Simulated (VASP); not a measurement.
# Th3P4 (I-43d) in VASP: electric field gradients with PBE

Aim: the electric field gradients of Th3P4 with PBE.

All numbers are computed with VASP 6.6.1; they aren't measurements. Logs are shortened: lines on timing, memory, paths and dates and some standing lists are left out, and cuts for length are marked.

### Step 1. Starting point

It takes space group I-43d (No. 220, cubic). The conventional cell has a = 8.600 Å, b = 8.600 Å, c = 8.600 Å, α = 90.00°, β = 90.00°, γ = 90.00°. Around Th (site symmetry -4) lie 8 P at 2.97 to 2.98 Å. P (site symmetry 3) has 6 Th at 2.97 to 2.98 Å and 3 P at 3.21 Å as nearest neighbours.

### Step 2. Electric field gradients, PBE

INCAR reads:

```
  PREC = Accurate
  ENCUT = 520
  EDIFF = 1E-8
  ISMEAR = -1
  SIGMA = 0.02
  LREAL = F
  LASPH = T
  NELM = 80
  ALGO = Fast
  ISIF = 2
  LWAVE = F
  LCHARG = F
  GGA = PE
  LEFG = T
  NBANDS = 69
```

KPOINTS reads:

```
regular mesh
0
Gamma
  5 5 5
```

POSCAR reads:

```
Th3P4
1.0
   -4.3000000000      4.3000000000      4.3000000000
    4.3000000000     -4.3000000000      4.3000000000
    4.3000000000      4.3000000000     -4.3000000000
Th P
6 8
Direct
    0.2500000000      0.6250000000      0.3750000000
    0.3750000000      0.2500000000      0.6250000000
    0.7500000000      0.8750000000      0.1250000000
    0.1250000000      0.7500000000      0.8750000000
    0.6250000000      0.3750000000      0.2500000000
    0.8750000000      0.1250000000      0.7500000000
    0.1660000000      0.1660000000      0.1660000000
    0.8340000000      0.5000000000      0.0000000000
    0.5000000000      0.0000000000      0.3340000000
    0.0000000000      0.8340000000      0.5000000000
    0.3340000000      0.5000000000      0.0000000000
    0.6660000000      0.6660000000      0.6660000000
    0.0000000000      0.3340000000      0.5000000000
    0.5000000000      0.0000000000      0.8340000000
```

Potentials or basis: VASP PAW PBE potentials, release 64 (Th, P).

Launch:

```sh
$ cat potpaw_PBE.64/Th/POTCAR potpaw_PBE.64/P/POTCAR > POTCAR
$ mpirun -np 1 vasp_std > vasp.out
```

OUTCAR:

```text
PREC = Accurate
   ENCUT = 520
   EDIFF = 1E-8
   ISMEAR = -1
   LREAL = F
   LASPH = T
   NELM = 80
   ISIF = 2
   GGA = PE

 ion  position               nearest neighbor table
   1  0.250  0.625  0.375-   8 2.97  12 2.97   9 2.97  13 2.97  11 2.98  10 2.98   7 2.98  14 2.98

   2  0.375  0.250  0.625-   9 2.97  10 2.97  11 2.97  12 2.97   7 2.98   8 2.98  13 2.98  14 2.98

   3  0.750  0.875  0.125-  10 2.97  11 2.97  14 2.97   7 2.97   9 2.98  12 2.98  13 2.98   8 2.98
[... 7 lines left out ...]
   7  0.166  0.166  0.166-   4 2.97   6 2.97   3 2.97   2 2.98   1 2.98   5 2.98
   8  0.834  0.500  0.000-   1 2.97   6 2.97   4 2.97   2 2.98   3 2.98   5 2.98
   9  0.500  0.000  0.334-   2 2.97   1 2.97   6 2.97   5 2.98   3 2.98   4 2.98
  10  0.000  0.834  0.500-   2 2.97   3 2.97   6 2.97   5 2.98   4 2.98   1 2.98
  11  0.334  0.500  0.000-   2 2.97   3 2.97   5 2.97   1 2.98   6 2.98   4 2.98
  12  0.666  0.666  0.666-   1 2.97   5 2.97   2 2.97   4 2.98   3 2.98   6 2.98
  13  0.000  0.334  0.500-   4 2.97   5 2.97   1 2.97   2 2.98   3 2.98   6 2.98
  14  0.500  0.000  0.834-   3 2.97   4 2.97   5 2.97   6 2.98   1 2.98   2 2.98

  LATTYP: Found a body centered cubic cell.
 ALAT       =     8.6000000000

  Lattice vectors:

 A1 = (  -4.3000000000,   4.3000000000,   4.3000000000)
 A2 = (   4.3000000000,  -4.3000000000,   4.3000000000)
 A3 = (   4.3000000000,   4.3000000000,  -4.3000000000)

Analysis of symmetry for initial positions (statically):
=====================================================================
 Subroutine PRICEL returns:
 Original cell was already a primitive cell.

 Routine SETGRP: Setting up the symmetry group for a
 body centered cubic supercell.

 Subroutine GETGRP returns: Found 24 space group operations
 (whereof  3 operations were pure point group operations)
 out of a pool of 48 trial point group operations.

The static configuration has the point symmetry C_3 .
 The point group associated with its full space group is T_d .

Analysis of symmetry for dynamics (positions and initial velocities):
=====================================================================
 Subroutine PRICEL returns:
 Original cell was already a primitive cell.

[... 904 lines left out ...]
 -----------------------------------------------------------------------------------
      3.22500     -0.00000      2.15000         0.000000     -0.000000     -0.000000
      2.15000      3.22500      0.00000         0.000000     -0.000000     -0.000000
      1.07500     -0.00000      6.45000         0.000000     -0.000000     -0.000000
      6.45000      1.07500      0.00000         0.000000     -0.000000     -0.000000
     -0.00000      2.15000      3.22500         0.000000     -0.000000     -0.000000
      0.00000      6.45000      1.07500         0.000000     -0.000000     -0.000000
      0.71380      0.71380      0.71380        -0.184909     -0.184909     -0.184909
     -1.43620      1.43620      5.73620        -0.184909      0.184909      0.184909
     -0.71380      3.58620      0.71380         0.184909      0.184909     -0.184909
      5.73620     -1.43620      1.43620         0.184909     -0.184909      0.184909
      0.71380     -0.71380      3.58620        -0.184909      0.184909      0.184909
      2.86380      2.86380      2.86380        -0.184909     -0.184909     -0.184909
      3.58620      0.71380     -0.71380         0.184909     -0.184909      0.184909
      1.43620      5.73620     -1.43620         0.184909      0.184909     -0.184909
 -----------------------------------------------------------------------------------
    total drift:                                0.000000      0.000000      0.000000

  FREE ENERGIE OF THE ION-ELECTRON SYSTEM (eV)
  ---------------------------------------------------
  free  energy   TOTEN  =      -107.9545461134 eV

  energy  without entropy=     -107.9544179561  energy(sigma->0) =     -107.95448203

 Electric field gradients (V/A^2)
---------------------------------------------------------------------
 ion       V_xx      V_yy      V_zz      V_xy      V_xz      V_yz
---------------------------------------------------------------------
   1     -44.812    22.406    22.406     0.000     0.000     0.000
   2      22.406   -44.812    22.406     0.000     0.000     0.000
   3     -44.812    22.406    22.406     0.000     0.000     0.000
   4      22.406   -44.812    22.406     0.000     0.000     0.000
   5      22.406    22.406   -44.812     0.000     0.000     0.000
   6      22.406    22.406   -44.812     0.000     0.000     0.000
   7       0.000     0.000    -0.000    -3.975    -3.975    -3.975
   8       0.000    -0.000    -0.000     3.975     3.975    -3.974
   9      -0.000    -0.000     0.000    -3.974     3.975     3.975
  10      -0.000     0.000    -0.000     3.975    -3.974     3.975
  11       0.000    -0.000    -0.000     3.975     3.975    -3.974
  12      -0.000    -0.000     0.000    -3.975    -3.975    -3.975
  13      -0.000     0.000    -0.000     3.975    -3.974     3.975
  14      -0.000    -0.000     0.000    -3.974     3.975     3.975
---------------------------------------------------------------------

 Electric field gradients after diagonalization (V/A^2)
 (convention: |V_zz| > |V_xx| > |V_yy|)
----------------------------------------------------------------------
 ion       V_xx      V_yy      V_zz     asymmetry (V_yy - V_xx)/ V_zz
----------------------------------------------------------------------
   1      22.406    22.406   -44.812       0.000
   2      22.406    22.406   -44.812       0.000
   3      22.406    22.406   -44.812       0.000
   4      22.406    22.406   -44.812       0.000
   5      22.406    22.406   -44.812       0.000
   6      22.406    22.406   -44.812       0.000
   7       3.975     3.975    -7.949       0.000
   8       3.975     3.974    -7.949       0.000
   9       3.975     3.974    -7.949       0.000
  10       3.975     3.974    -7.949       0.000
  11       3.975     3.974    -7.949       0.000
  12       3.975     3.975    -7.949       0.000
  13       3.975     3.974    -7.949       0.000
  14       3.975     3.974    -7.949       0.000
----------------------------------------------------------------------

           NMR quadrupolar parameters

 Cq : quadrupolar parameter    Cq=e*Q*V_zz/h
 eta: asymmetry parameters     (V_yy - V_xx)/ V_zz
 Q  : nuclear electric quadrupole moment in mb (millibarn)
----------------------------------------------------------------------
 ion       Cq(MHz)       eta       Q (mb)
----------------------------------------------------------------------
   1      -0.108       0.000       1.000
   2      -0.108       0.000       1.000
   3      -0.108       0.000       1.000
   4      -0.108       0.000       1.000
   5      -0.108       0.000       1.000
   6      -0.108       0.000       1.000
   7      -0.019       0.000       1.000
   8      -0.019       0.000       1.000
   9      -0.019       0.000       1.000
  10      -0.019       0.000       1.000
  11      -0.019       0.000       1.000
  12      -0.019       0.000       1.000
  13      -0.019       0.000       1.000
  14      -0.019       0.000       1.000
----------------------------------------------------------------------
```

OSZICAR:

```text
N       E                     dE             d eps       ncg     rms          rms(c)
DAV:   1     0.123517207925E+04    0.12352E+04   -0.44711E+04  1380   0.150E+03
DAV:   2     0.140895928982E+03   -0.10943E+04   -0.10697E+04  1676   0.399E+02
DAV:   3    -0.102889963992E+03   -0.24379E+03   -0.23668E+03  2088   0.154E+02
[... 13 lines left out ...]
RMM:  65    -0.107954546109E+03   -0.35016E-08   -0.17224E-07  1020   0.178E-03    0.566E-04
RMM:  66    -0.107954546118E+03   -0.83919E-08   -0.21307E-07  1001   0.178E-03    0.461E-04
RMM:  67    -0.107954546120E+03   -0.19345E-08   -0.17531E-07  1004   0.177E-03    0.288E-04
RMM:  68    -0.107954546121E+03   -0.18035E-08   -0.16747E-07   961   0.175E-03    0.107E-04
RMM:  69    -0.107954546113E+03    0.80145E-08   -0.90571E-08   990   0.176E-03
   1 F= -.10795455E+03 E0= -.10795448E+03  d E =-.128157E-03
```

stdout:

```text
POSCAR found type information on POSCAR ThP
 POSCAR found :  2 types and      14 ions
[... 39 lines left out ...]
 num prob  num prob WARNING in EDDRMM: call to ZHEGV failed, returncode =   6  3     37
 num prob  num prob  num prob  num prob  num prob  num prob  num prob  num pro
```

It took 28 min on 1 thread of Intel Xeon Platinum 8488C (Sapphire Rapids), shared host; peak memory 0.51 GiB.

Results:

```
Free energy            : -107.9545 eV
Pressure               : 1.6 GPa
Largest force          : 0.320 eV/Å
Band gap on the k mesh : 0.21 eV, indirect (least direct gap 0.57 eV)
```

Forces on the atoms (eV/Å):
```
Th   0.000  0.000  0.000
Th   0.000  0.000  0.000
Th   0.000  0.000  0.000
Th   0.000  0.000  0.000
Th   0.000  0.000  0.000
Th   0.000  0.000  0.000
P   -0.185 -0.185 -0.185
P   -0.185  0.185  0.185
P    0.185  0.185 -0.185
P    0.185 -0.185  0.185
P   -0.185  0.185  0.185
P   -0.185 -0.185 -0.185
P    0.185 -0.185  0.185
P    0.185  0.185 -0.185
```

Levels at points of the mesh, in eV from the valence-band top:
| k point | band 54 | band 55 | band 56 | band 57 | band 58 | band 59 |
| --- | --- | --- | --- | --- | --- | --- |
| (0.00, 0.00, 0.00) | -0.37 | -0.37 | -0.37 | 0.21 | 0.21 | 0.96 |

Electric field gradients, principal values (V/Å²):
```csv
atom,Vxx,Vyy,Vzz
1 Th,22.406,22.406,-44.812
2 Th,22.406,22.406,-44.812
3 Th,22.406,22.406,-44.812
4 Th,22.406,22.406,-44.812
5 Th,22.406,22.406,-44.812
6 Th,22.406,22.406,-44.812
7 P,3.975,3.975,-7.949
8 P,3.974,3.975,-7.949
9 P,3.974,3.975,-7.949
10 P,3.974,3.975,-7.949
11 P,3.974,3.975,-7.949
12 P,3.975,3.975,-7.949
13 P,3.974,3.975,-7.949
14 P,3.974,3.975,-7.949
```

Caveat: spin-orbit coupling is left out, which moves the levels of the heavy elements; an odd mesh through Γ misses points on the zone boundary, where band edges often lie.
